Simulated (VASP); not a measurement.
# YbS (Fm-3m) in VASP: single point with HSE06

Aim: the single point of YbS with HSE06.

All numbers are computed with VASP 6.6.1; they aren't measurements. Logs are shortened: lines on timing, memory, paths and dates and some standing lists are left out, and cuts for length are marked.

## (1) The cell of the first run

It takes space group Fm-3m (No. 225, cubic). Conventional cell: a = 5.677 Å, b = 5.677 Å, c = 5.677 Å, α = 90.00°, β = 90.00°, γ = 90.00°. Within 3.7 Å of Yb (site symmetry m-3m) lie 6 S at 2.84 Å. S (site symmetry m-3m) has 6 Yb at 2.84 Å within 3.7 Å.

## (2) Single point, HSE06

The input, POSCAR:

```
YbS
1.0
    0.0000000000      2.8385000000      2.8385000000
    2.8385000000      0.0000000000      2.8385000000
    2.8385000000      2.8385000000      0.0000000000
Yb S
1 1
Direct
    0.5000000000      0.5000000000      0.5000000000
    0.0000000000      0.0000000000      0.0000000000
```

The input, INCAR.step1:

```
ALGO = Normal
EDIFF = 1E-5
ENCUT = 520
GGA = PE
ISIF = 2
ISMEAR = 0
LASPH = T
LREAL = F
LUSENCCL = F
LWAVE = T
NBANDS = 22
NELM = 100
PREC = Accurate
SIGMA = 0.02
```

The input, INCAR.step2:

```
ALGO = Normal
EDIFF = 1E-6
ENCUT = 520
GGA = PE
HFSCREEN = 0.2079
ISIF = 2
ISMEAR = 0
ISTART = 1
LASPH = T
LCHARG = T
LELF = T
LHFCALC = T
LREAL = F
LUSENCCL = F
LVHAR = T
LWAVE = F
NBANDS = 22
NELM = 100
PREC = Accurate
PRECFOCK = Normal
SIGMA = 0.02
```

The input, KPOINTS:

```
k-points
0
Gamma
  5 5 5
```

Potentials or basis: VASP PAW PBE potentials, release 64 (Yb, S).

The run is started by

```console
$ cat potpaw_PBE.64/Yb/POTCAR potpaw_PBE.64/S/POTCAR > POTCAR
$ cp INCAR.step1 INCAR
$ mpirun -np 1 vasp_std > vasp.out
$ cp INCAR.step2 INCAR
$ mpirun -np 1 vasp_std > vasp.out
```

OUTCAR:

```text
EDIFF = 1E-6
   ENCUT = 520
   GGA = PE
   HFSCREEN = 0.2079
   ISIF = 2
   ISMEAR = 0
   ISTART = 1
   LASPH = T
   LHFCALC = T
   LREAL = F
   NELM = 100
   PREC = Accurate
   PRECFOCK = Normal

 ion  position               nearest neighbor table
   1  0.500  0.500  0.500-   2 2.84   2 2.84   2 2.84   2 2.84   2 2.84   2 2.84
   2  0.000  0.000  0.000-   1 2.84   1 2.84   1 2.84   1 2.84   1 2.84   1 2.84

  LATTYP: Found a face centered cubic cell.
 ALAT       =     5.6770000000

  Lattice vectors:

 A1 = (   0.0000000000,   2.8385000000,   2.8385000000)
 A2 = (   2.8385000000,   0.0000000000,   2.8385000000)
 A3 = (   2.8385000000,   2.8385000000,   0.0000000000)

Analysis of symmetry for initial positions (statically):
=====================================================================
 Subroutine PRICEL returns:
 Original cell was already a primitive cell.

 Routine SETGRP: Setting up the symmetry group for a
 face centered cubic supercell.

 Subroutine GETGRP returns: Found 48 space group operations
 (whereof 48 operations were pure point group operations)
 out of a pool of 48 trial point group operations.

The static configuration has the point symmetry O_h .

Analysis of symmetry for dynamics (positions and initial velocities):
=====================================================================
 Subroutine PRICEL returns:
 Original cell was already a primitive cell.

 Routine SETGRP: Setting up the symmetry group for a
 face centered cubic supercell.

 Subroutine GETGRP returns: Found 48 space group operations
 (whereof 48 operations were pure point group operations)
 out of a pool of 48 trial point group operations.

The dynamic configuration has the point symmetry O_h .

 Subroutine INISYM returns: Found 48 space group operations
 (whereof 48 operations are pure point group operations),
 and found     1 'primitive' translations

----------------------------------------------------------------------------------------

                                     Primitive cell

  volume of cell :      45.7401

  direct lattice vectors                    reciprocal lattice vectors
     0.000000000  2.838500000  2.838500000    -0.176149375  0.176149375  0.176149375
     2.838500000  0.000000000  2.838500000     0.176149375 -0.176149375  0.176149375
     2.838500000  2.838500000  0.000000000     0.176149375  0.176149375 -0.176149375

  length of vectors
     4.014245197  4.014245197  4.014245197     0.305099667  0.305099667  0.305099667

  position of ions in fractional coordinates (direct lattice)
     0.500000000  0.500000000  0.500000000
     0.000000000  0.000000000  0.000000000

  ion indices of the primitive-cell ions
   primitive index   ion index
                 1           1
                 2           2

----------------------------------------------------------------------------------------

 KPOINTS: k-points

Automatic generation of k-mesh.
 Grid dimensions read from file:
 generate k-points for:    5    5    5

 Generating k-lattice:

  Cartesian coordinates                     Fractional coordinates (reciprocal lattice)
    -0.035229875  0.035229875  0.035229875     0.200000000  0.000000000  0.000000000
     0.035229875 -0.035229875  0.035229875     0.000000000  0.200000000  0.000000000
     0.035229875  0.035229875 -0.035229875     0.000000000  0.000000000  0.200000000

  Length of vectors
     0.061019933  0.061019933  0.061019933

  Shift w.r.t. Gamma in fractional coordinates (k-lattice)
     0.000000000  0.000000000  0.000000000

 Subroutine IBZKPT returns following result:
 ===========================================

 Found     10 irreducible k-points:

 Following reciprocal coordinates:
            Coordinates               Weight
  0.000000  0.000000  0.000000      1.000000
  0.200000  0.000000  0.000000      8.000000
  0.400000  0.000000  0.000000      8.000000
  0.200000  0.200000  0.000000      6.000000
  0.400000  0.200000  0.000000     24.000000
 -0.400000  0.200000  0.000000     24.000000
 -0.200000  0.200000  0.000000     12.000000
  0.400000  0.400000  0.000000      6.000000
 -0.400000  0.400000  0.000000     12.000000
 -0.400000  0.400000  0.200000     24.000000
   k-points           NKPTS =     10   k-points in BZ     NKDIM =    125   number of bands    NBANDS=     22
   number of dos      NEDOS =    301   number of ions     NIONS =      2
   total plane-waves  NPLWV =  27000
   dimension x,y,z NGX =    30 NGY =   30 NGZ =   30
   dimension x,y,z NGXF=    60 NGYF=   60 NGZF=   60
   ions per type =               1   1
   NGX,Y,Z   is equivalent  to a cutoff of  12.42, 12.42, 12.42 a.u.
   NGXF,Y,Z  is equivalent  to a cutoff of  24.85, 24.85, 24.85 a.u.
 SYSTEM =  unknown system
   PREC   = accura    normal or accurate (medium, high low for compatibility)
   ISTART =      1    job   : 0-new  1-cont  2-samecut
   ICHARG =      0    charge: 1-file 2-atom 10-const
   ISPIN  =      1    spin polarized calculation?
   LNONCOLLINEAR =      F non collinear calculations
   LSORBIT =      F    spin-orbit coupling
   LASPH  =      T    aspherical Exc in radial PAW
   ENCUT  =  520.0 eV  38.22 Ry    6.18 a.u.   7.46  7.46  7.46*2*pi/ulx,y,z
   NELM   =    100;   NELMIN=  2; NELMDL=  0     # of ELM steps
   EDIFF  = 0.1E-05   stopping-criterion for ELM
   LREAL  =      F    real-space projection
   EDIFFG = 0.1E-04   stopping-criterion for IOM
   NSW    =      0    number of steps for IOM
   IBRION =     -1    ionic relax: 0-MD 1-quasi-New 2-CG
   NFREE  =      0    steps in history (QN), initial steepest desc. (CG)
   ISIF   =      2    stress and relaxation
   ISYM   =      3    0-nonsym 1-usesym 2-fastsym
   POTIM  = 0.5000    time-step for ionic-motion
   TEBEG  =    0.0;   TEEND  =   0.0 temperature during run
   PSTRESS=    0.0 pullay stress
   NELECT =      30.0000    total number of electrons
   NUPDOWN=      -1.0000    fix difference up-down
   EMIN   =  10.00;   EMAX   =-10.00  energy-range for DOS
   EFERMI =   0.00;   METHOD = LEGACY
   ISMEAR =     0;   SIGMA  =   0.02  broadening in eV -4-tet -1-fermi 0-gaus
   EFERMI_NEDOS =   21; number of points for ismear=-14 and -15
   IALGO  =     38    algorithm
   IMIX   =      1    mixing-type and parameters
     AMIX     =   0.40;   BMIX     =  1.00
     AMIX_MAG =   1.60;   BMIX_MAG =  1.00
  volume/ion in A,a.u.               =      22.87       154.33
  Fermi-wavevector in a.u.,A,eV,Ry     =   1.422382  2.687913 27.526920  2.023172
  Thomas-Fermi vector in A             =   2.543092
   LORBIT       =      0    0 simple, 1 ext, 2 COOP (PROOUT), +10 PAW based schemes
   GGA     = PE    functional components
   LHFCALC =     T    Hartree Fock is set to
   PRECFOCK=normal    Normal, Fast or Accurate (Low or Medium for compatibility)
   ENCUT4O =  -1.0   cutoff for four orbital integrals eV
   NKREDX  =     1    reduce k-point grid by
   NKREDY  =     1    reduce k-point grid by
   NKREDZ  =     1    reduce k-point grid by
   AEXX    =    0.2500 exact exchange contribution
   HFSCREEN=    0.2079 screening length (either q_TF or 0.3 A-1)
   HFSCREENC=   0.2079 screening length for correlation (either q_TF or 0.3 A-1)
   ENCUTFOCK=  -1.0 apply spherical cutoff to Coloumb kernel
   IVDW    =     0    specifies the selected vdW correction
   LEPSILON=     F    determine dielectric tensor
   LRPA    =     F    only Hartree local field effects (RPA)
 non-spin polarized calculation
 Gauss-broadening in eV      SIGMA  =   0.02
  energy-cutoff  :      520.00
  volume of cell :       45.74
 maximum number of plane-waves:      1251
 NGX is ok and might be reduce to    30
  NGX = 24; NGY = 24; NGZ = 24

 number of electron      29.9999994 magnetization

 Free energy of the ion-electron system (eV)
  ---------------------------------------------------
  ext. energy  EPLUGINS =         0.00000000
  ---------------------------------------------------
  free energy    TOTEN  =       -14.51898424 eV

  energy without entropy =      -14.51898424  energy(sigma->0) =      -14.51898424

 E-fermi :   3.6869     XC(G=0):  -8.4584

 val. band max:        3.4266114835   @ k =   0.0000   0.0000   0.0000
 cond. band min:       4.3998932073   @ k =   0.4000   0.4000   0.0000
 fundamental gap:      0.9732817238
 Fermi energy:         3.6868987348

 k-point     1 :       0.0000    0.0000    0.0000
  band No.  band energies     occupation
      1     -49.3278      2.00000
      2     -20.5397      2.00000
      3     -20.5397      2.00000
      4     -20.5397      2.00000
      5     -11.5538      2.00000
      6       0.8040      2.00000
[... 14 lines left out ...]
     21       7.7367      0.00000
     22      12.9949      0.00000

 k-point     2 :       0.2000    0.0000    0.0000
  band No.  band energies     occupation
      1     -49.3251      2.00000
      2     -20.6471      2.00000
      3     -20.5462      2.00000
      4     -20.5462      2.00000
      5     -11.1772      2.00000
      6      -0.5965      2.00000
[... 14 lines left out ...]
     21       9.1245      0.00000
     22      14.7413      0.00000

 k-point     3 :       0.4000    0.0000    0.0000
  band No.  band energies     occupation
      1     -49.3209      2.00000
      2     -20.8115      2.00000
      3     -20.5568      2.00000
      4     -20.5568      2.00000
      5     -10.5023      2.00000
      6      -2.3192      2.00000
[... 14 lines left out ...]
     21      11.6824      0.00000
     22      13.6498      0.00000
[... 126 lines left out ...]
 k-point     9 :      -0.4000    0.4000    0.0000
  band No.  band energies     occupation
      1     -49.3177      2.00000
      2     -20.7327      2.00000
      3     -20.6749      2.00000
      4     -20.6095      2.00000
      5     -10.6774      2.00000
      6      -1.0044      2.00000
[... 14 lines left out ...]
     21      11.1533      0.00000
     22      13.6508      0.00000

 k-point    10 :      -0.4000    0.4000    0.2000
  band No.  band energies     occupation
      1     -49.3183      2.00000
      2     -20.7338      2.00000
      3     -20.6614      2.00000
      4     -20.6106      2.00000
      5     -10.5998      2.00000
      6      -1.3962      2.00000
[... 14 lines left out ...]
     21      11.8998      0.00000
     22      13.8757      0.00000

------------------------ aborting loop because EDIFF is reached ----------------------------------------

  FORCE on cell =-STRESS in cart. coord.  units (eV):
  Direction    XX          YY          ZZ          XY          YZ          ZX
  --------------------------------------------------------------------------------------
  -------------------------------------------------------------------------------------
  Total       -0.1713727     -0.1713727     -0.1713727     -0.0000000      0.0000000      0.0000000
  in kB       -6.0028241     -6.0028241     -6.0028241     -0.0000000      0.0000000      0.0000000
  external PRESSURE =      -6.0028241 kB  Pullay stress =       0.0000000 kB

 VOLUME and BASIS-vectors are now :
 -----------------------------------------------------------------------------
  energy-cutoff  :      520.00
  volume of cell :       45.74
      direct lattice vectors                 reciprocal lattice vectors
     0.000000000  2.838500000  2.838500000    -0.176149375  0.176149375  0.176149375
     2.838500000  0.000000000  2.838500000     0.176149375 -0.176149375  0.176149375
     2.838500000  2.838500000  0.000000000     0.176149375  0.176149375 -0.176149375

 POSITION                                       TOTAL-FORCE (eV/Angst)
 -----------------------------------------------------------------------------------
      2.83850      2.83850      2.83850         0.000000     -0.000000     -0.000000
      0.00000      0.00000      0.00000         0.000000      0.000000      0.000000
 -----------------------------------------------------------------------------------
    total drift:                               -0.000001      0.000000     -0.000001

  FREE ENERGIE OF THE ION-ELECTRON SYSTEM (eV)
  ---------------------------------------------------
  free  energy   TOTEN  =       -14.5189842394 eV

  energy  without entropy=      -14.5189842394  energy(sigma->0) =      -14.51898424
```

Wall time 34 min (1 × NVIDIA H100 80GB with 1 thread of AMD EPYC 7R13 (Zen 3), shared host); peak memory 1.3 GiB.

Results:

| Property | Result |
| --- | --- |
| Free energy | -14.5190 eV |
| Pressure | -0.6 GPa |
| Band gap on the k mesh | 0.97 eV (least direct gap 1.17 eV) |

Caveat: the PAW data sets were made with another functional, which shifts forces and pressure a little; spin-orbit coupling is left out, which moves the levels of the heavy elements; an odd mesh through Γ misses points on the zone boundary, where band edges can lie. Spin polarisation is off, so any magnetic state and its effect on volume and gap are missing.
